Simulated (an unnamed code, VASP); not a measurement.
LaZn: VASP beside the unnamed code

```
CELL_PARAMETERS angstrom
3.75000 0.00000 0.00000
0.00000 3.75000 0.00000
0.00000 0.00000 3.75000
ATOMIC_POSITIONS crystal
La 0.51232 0.51232 0.51232
Zn 0.00000 0.00000 0.00000
```

Alike in both runs: task single point; functional PBE; k mesh 11 × 11 × 11; occupations fermi-dirac, width 0.05 eV; no spin polarisation.

|  | VASP | unnamed code |
| --- | --- | --- |
| version | VASP 6.6.1 | unnamed code |
| potentials or method | VASP PAW PBE potentials, release 64 (La, Zn), cutoff 520 eV | all-electron LAPW, scalar-relativistic |

|  | VASP | unnamed code | unnamed code less VASP |
| --- | --- | --- | --- |
| pressure (GPa) | 0.6 | 0.6 | +0.04 |
| largest component of the traceless stress (GPa) | 0.06 | 0.06 | 0.000 |
| rms of the force components (eV/Å) | 0.102 | 0.101 | -0.0007 |

Atom by atom the forces differ by 0.001 eV/Å (rms over components). The unnamed code ran all-electron here, so the differences hold the error of VASP's frozen core and of both bases.

The runs have no spin-orbit coupling, so splittings on La are missing.
